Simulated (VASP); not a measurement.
# GaIr (Cmmm) in VASP: further runs, part 3 of 3

VASP 6.6.1.

### Step 4. Single point, r2SCAN (strain -0.0500 x Voigt [0, 0, 0, 0, 1, 0])

File POSCAR:

```
GaIr
1.0
    3.0040000000      0.0000000000     -0.0751000000
    0.0000000000      3.0040000000      0.0000000000
   -0.0751000000      0.0000000000      3.0040000000
Ga Ir
1 1
Direct
    0.0000000000      0.0000000000      0.0000000000
    0.5000000000      0.5000000000      0.5000000000
```

File INCAR.step1:

```
SYSTEM = GaIr
ALGO     = Normal         ! electronic algorithm
EDIFF    = 1E-4           ! SCF threshold, eV
ENCUT    = 520            ! plane-wave cutoff, eV
GGA      = PE             ! functional
ISMEAR   = 0              ! smearing method
LASPH    = .TRUE.         ! aspherical terms in the spheres
LCHARG   = .FALSE.        ! write CHGCAR
LREAL    = .FALSE.        ! projectors in reciprocal space
LWAVE    = .TRUE.         ! write WAVECAR
NBANDS   = 18             ! bands
NELM     = 100            ! most SCF steps
PREC     = Accurate       ! precision mode
SIGMA    = 0.15           ! smearing width, eV
```

File INCAR.step2:

```
SYSTEM = GaIr
ALGO     = Normal         ! electronic algorithm
EDIFF    = 1E-7           ! SCF threshold, eV
ENCUT    = 520            ! plane-wave cutoff, eV
ISIF     = 2              ! what is computed and relaxed
ISMEAR   = 0              ! smearing method
ISTART   = 1            
LASPH    = .TRUE.         ! aspherical terms in the spheres
LCHARG   = .TRUE.         ! write CHGCAR
LELF     = .TRUE.         ! ELF
LMIXTAU  = .TRUE.       
LREAL    = .FALSE.        ! projectors in reciprocal space
LVHAR    = .TRUE.       
LWAVE    = .FALSE.        ! write WAVECAR
METAGGA  = R2SCAN         ! meta-GGA
NBANDS   = 18             ! bands
NELM     = 100            ! most SCF steps
PREC     = Accurate       ! precision mode
SIGMA    = 0.15           ! smearing width, eV
```

File KPOINTS:

```
k-points
0
G
  16 16 16
  0 0 0
```

Potentials or basis: VASP PAW PBE potentials, release 64 (Ga_d, Ir).

On the command line:

```console
> cat potpaw_PBE.64/Ga_d/POTCAR potpaw_PBE.64/Ir/POTCAR > POTCAR
> cp INCAR.step1 INCAR
> mpirun -np 1 vasp_std > vasp.out
> cp INCAR.step2 INCAR
> mpirun -np 1 vasp_std > vasp.out
```

OUTCAR:

```text
SYSTEM = GaIr
   EDIFF = 1E-7
   ENCUT = 520
   ISIF = 2
   ISMEAR = 0
   ISTART = 1
   LASPH = .TRUE.
   LREAL = .FALSE.
   METAGGA = R2SCAN
   NELM = 100
   PREC = Accurate

 ion  position               nearest neighbor table
   1  0.000  0.000  0.000-   2 2.56   2 2.56   2 2.56   2 2.56   2 2.65   2 2.65   2 2.65   2 2.65

   2  0.500  0.500  0.500-   1 2.56   1 2.56   1 2.56   1 2.56   1 2.65   1 2.65   1 2.65   1 2.65

  LATTYP: Found a base centered orthorhombic cell.
 ALAT       =     4.1420901028
 B/A-ratio  =     1.0512820513
 C/A-ratio  =     0.7252377243

  Lattice vectors:

 A1 = (  -0.0751000000,   0.0000000000,   3.0040000000)
 A2 = (   3.0040000000,   0.0000000000,  -0.0751000000)
 A3 = (   0.0000000000,   3.0040000000,   0.0000000000)

Analysis of symmetry for initial positions (statically):
=====================================================================
 Subroutine PRICEL returns:
 Original cell was already a primitive cell.

 Routine SETGRP: Setting up the symmetry group for a
 base centered orthorhombic supercell.

 Subroutine GETGRP returns: Found  8 space group operations
 (whereof  8 operations were pure point group operations)
 out of a pool of  8 trial point group operations.

The static configuration has the point symmetry D_2h.

Analysis of symmetry for dynamics (positions and initial velocities):
=====================================================================
 Subroutine PRICEL returns:
 Original cell was already a primitive cell.

 Routine SETGRP: Setting up the symmetry group for a
 base centered orthorhombic supercell.

 Subroutine GETGRP returns: Found  8 space group operations
 (whereof  8 operations were pure point group operations)
 out of a pool of  8 trial point group operations.

The dynamic configuration has the point symmetry D_2h.

 Subroutine INISYM returns: Found  8 space group operations
 (whereof  8 operations are pure point group operations),
 and found     1 'primitive' translations

----------------------------------------------------------------------------------------

                                     Primitive cell

  volume of cell :      27.0912

  direct lattice vectors                    reciprocal lattice vectors
     3.004000000  0.000000000 -0.075100000     0.333097667  0.000000000  0.008327442
     0.000000000  3.004000000  0.000000000     0.000000000  0.332889481  0.000000000
    -0.075100000  0.000000000  3.004000000     0.008327442  0.000000000  0.333097667

  length of vectors
     3.004938603  3.004000000  3.004938603     0.333201743  0.332889481  0.333201743

  position of ions in fractional coordinates (direct lattice)
     0.000000000  0.000000000  0.000000000
     0.500000000  0.500000000  0.500000000

  ion indices of the primitive-cell ions
   primitive index   ion index
                 1           1
                 2           2

----------------------------------------------------------------------------------------

 KPOINTS: k-points

Automatic generation of k-mesh.
 Grid dimensions read from file:
 generate k-points for:   16   16   16

 Generating k-lattice:

  Cartesian coordinates                     Fractional coordinates (reciprocal lattice)
     0.020818604  0.000000000  0.000520465     0.062500000  0.000000000  0.000000000
     0.000000000  0.020805593  0.000000000     0.000000000  0.062500000  0.000000000
     0.000520465  0.000000000  0.020818604     0.000000000  0.000000000  0.062500000

  Length of vectors
     0.020825109  0.020805593  0.020825109

  Shift w.r.t. Gamma in fractional coordinates (k-lattice)
     0.000000000  0.000000000  0.000000000

 Subroutine IBZKPT returns following result:
 ===========================================

 Found    657 irreducible k-points:

 Following reciprocal coordinates:
            Coordinates               Weight
  0.000000  0.000000  0.000000      1.000000
  0.062500  0.000000  0.000000      4.000000
  0.125000  0.000000  0.000000      4.000000
  0.187500  0.000000  0.000000      4.000000
  0.250000  0.000000  0.000000      4.000000
  0.312500  0.000000  0.000000      4.000000
[... 16 lines left out ...]
  0.250000  0.125000  0.000000      8.000000
  0.312500  0.125000  0.000000      8.000000
 [... further k-points ...]
   k-points           NKPTS =    657   k-points in BZ     NKDIM =    657   number of bands    NBANDS=     18
   number of dos      NEDOS =    301   number of ions     NIONS =      2
   total plane-waves  NPLWV =  13824
   dimension x,y,z NGX =    24 NGY =   24 NGZ =   24
   dimension x,y,z NGXF=    48 NGYF=   48 NGZF=   48
   ions per type =               1   1
   NGX,Y,Z   is equivalent  to a cutoff of  13.28, 13.28, 13.28 a.u.
   NGXF,Y,Z  is equivalent  to a cutoff of  26.56, 26.56, 26.56 a.u.
 SYSTEM =  GaIr
   PREC   = accura    normal or accurate (medium, high low for compatibility)
   ISTART =      1    job   : 0-new  1-cont  2-samecut
   ICHARG =      0    charge: 1-file 2-atom 10-const
   ISPIN  =      1    spin polarized calculation?
   LNONCOLLINEAR =      F non collinear calculations
   LSORBIT =      F    spin-orbit coupling
   LASPH  =      T    aspherical Exc in radial PAW
   ENCUT  =  520.0 eV  38.22 Ry    6.18 a.u.   5.59  5.59  5.59*2*pi/ulx,y,z
   NELM   =    100;   NELMIN=  2; NELMDL=  0     # of ELM steps
   EDIFF  = 0.1E-06   stopping-criterion for ELM
   LREAL  =      F    real-space projection
   EDIFFG = 0.1E-05   stopping-criterion for IOM
   NSW    =      0    number of steps for IOM
   IBRION =     -1    ionic relax: 0-MD 1-quasi-New 2-CG
   NFREE  =      0    steps in history (QN), initial steepest desc. (CG)
   ISIF   =      2    stress and relaxation
   ISYM   =      2    0-nonsym 1-usesym 2-fastsym
   POTIM  = 0.5000    time-step for ionic-motion
   TEBEG  =    0.0;   TEEND  =   0.0 temperature during run
   PSTRESS=    0.0 pullay stress
   NELECT =      22.0000    total number of electrons
   NUPDOWN=      -1.0000    fix difference up-down
   EMIN   =  10.00;   EMAX   =-10.00  energy-range for DOS
   EFERMI =   0.00;   METHOD = LEGACY
   ISMEAR =     0;   SIGMA  =   0.15  broadening in eV -4-tet -1-fermi 0-gaus
   EFERMI_NEDOS =   21; number of points for ismear=-14 and -15
   IALGO  =     38    algorithm
   IMIX   =      4    mixing-type and parameters
     AMIX     =   0.40;   BMIX     =  1.00
     AMIX_MAG =   1.60;   BMIX_MAG =  1.00
  volume/ion in A,a.u.               =      13.55        91.41
  Fermi-wavevector in a.u.,A,eV,Ry     =   1.527354  2.886280 31.739800  2.332809
  Thomas-Fermi vector in A             =   2.635261
   LORBIT       =      0    0 simple, 1 ext, 2 COOP (PROOUT), +10 PAW based schemes
   METAGGA = R2SCAN    functional components
   LHFCALC =     F    Hartree Fock is set to
   AEXX    =    0.0000 exact exchange contribution
   IVDW    =     0    specifies the selected vdW correction
   LEPSILON=     F    determine dielectric tensor
   LRPA    =     F    only Hartree local field effects (RPA)
 non-spin polarized calculation
 Gauss-broadening in eV      SIGMA  =   0.15
  energy-cutoff  :      520.00
  volume of cell :       27.09
 maximum number of plane-waves:       750
   NGX = 11   NGY = 11   NGZ = 11

 number of electron      22.0000003 magnetization

 Free energy of the ion-electron system (eV)
  ---------------------------------------------------
  ext. energy  EPLUGINS =         0.00000000
  ---------------------------------------------------
  free energy    TOTEN  =       -64.67952326 eV

  energy without entropy =      -64.67359431  energy(sigma->0) =      -64.67655879

 E-fermi :  10.1590     XC(G=0): -14.9622

 val. band max:       10.1541237366   @ k =   0.3750   0.4375   0.3750
 cond. band min:      10.1595881421   @ k =   0.5000   0.3750   0.0000
 fundamental gap:      0.0054644055
 Fermi energy:        10.1589598138

 k-point     1 :       0.0000    0.0000    0.0000
  band No.  band energies     occupation
      1      -6.1804      2.00000
      2      -6.1768      2.00000
      3      -5.9245      2.00000
      4      -5.9062      2.00000
      5      -5.8881      2.00000
      6      -3.5706      2.00000
[... 10 lines left out ...]
     17      23.2178      0.00000
     18      28.4655      0.00000
[... 463 lines left out ...]
 k-point    24 :       0.3125    0.1250    0.0000
  band No.  band energies     occupation
      1      -6.1057      2.00000
      2      -5.9834      2.00000
      3      -5.9746      2.00000
      4      -5.9479      2.00000
      5      -5.8941      2.00000
      6      -1.2818      2.00000
[... 10 lines left out ...]
     17      23.9920      0.00000
     18      26.3149      0.00000

 [... further k-points ...]

------------------------ aborting loop because EDIFF is reached ----------------------------------------

  FORCE on cell =-STRESS in cart. coord.  units (eV):
  Direction    XX          YY          ZZ          XY          YZ          ZX
  --------------------------------------------------------------------------------------
  -------------------------------------------------------------------------------------
  Total        1.2560211      1.2368815      1.2560211      0.0000000      0.0000000      0.7180464
  in kB       74.2812587     73.1493379     74.2812587      0.0000000      0.0000000     42.4653598
  external PRESSURE =      73.9039517 kB  Pullay stress =       0.0000000 kB

 VOLUME and BASIS-vectors are now :
 -----------------------------------------------------------------------------
  energy-cutoff  :      520.00
  volume of cell :       27.09
      direct lattice vectors                 reciprocal lattice vectors
     3.004000000  0.000000000 -0.075100000     0.333097667  0.000000000  0.008327442
     0.000000000  3.004000000  0.000000000     0.000000000  0.332889481  0.000000000
    -0.075100000  0.000000000  3.004000000     0.008327442  0.000000000  0.333097667

 POSITION                                       TOTAL-FORCE (eV/Angst)
 -----------------------------------------------------------------------------------
      0.00000      0.00000      0.00000        -0.000000      0.000000      0.000000
      1.46445      1.50200      1.46445         0.000000      0.000000      0.000000
 -----------------------------------------------------------------------------------
    total drift:                                0.000000      0.000000     -0.000000

  FREE ENERGIE OF THE ION-ELECTRON SYSTEM (eV)
  ---------------------------------------------------
  free  energy   TOTEN  =       -64.6795232643 eV

  energy  without entropy=      -64.6735943092  energy(sigma->0) =      -64.67655879
```

It took 22 min on 1 thread of Oxide Virtual Turin-like, shared host; peak memory 0.4 GiB.

What came out:

```
Free energy            : -64.6795 eV
Pressure               : 7.4 GPa
Band gap on the k mesh : zero (bands 11 and 12 overlap by 1.08 eV)
```

Caveat: the cell differs from its parent crystal (strain -0.0500 x Voigt [0, 0, 0, 0, 1, 0]); the cell stands under pressure; the PAW data sets were made with another functional, which shifts forces and pressure a little; spin-orbit coupling is left out, which moves the levels of the heavy elements.

### Step 5. The runs side by side

| cell | gap on the mesh (eV) | pressure (GPa) |
| --- | --- | --- |
| a = 3.006, b = 3.004 Å, angles 90.0, 85.7, 90.0°, 2 atoms | none | 8.4 |
| a = 3.005, b = 3.004 Å, angles 90.0, 86.4, 90.0°, 2 atoms | none | 7.8 |
| a = 3.005, b = 3.004 Å, angles 90.0, 92.9, 90.0°, 2 atoms | none | 7.4 |

Alike in all rows: task single point; level r2SCAN; potentials or basis VASP PAW PBE potentials, release 64 (Ga_d, Ir); no spin polarisation; k mesh 16 × 16 × 16; cutoff (eV) 520; smearing gaussian 0.15 eV.

Caveats: the cell stands under pressure; the PAW data sets were made with another functional, which shifts forces and pressure a little; spin-orbit coupling is left out, which moves the levels of the heavy elements.

Total energies depend on the potentials used, so only differences within one code and one set of settings carry meaning.
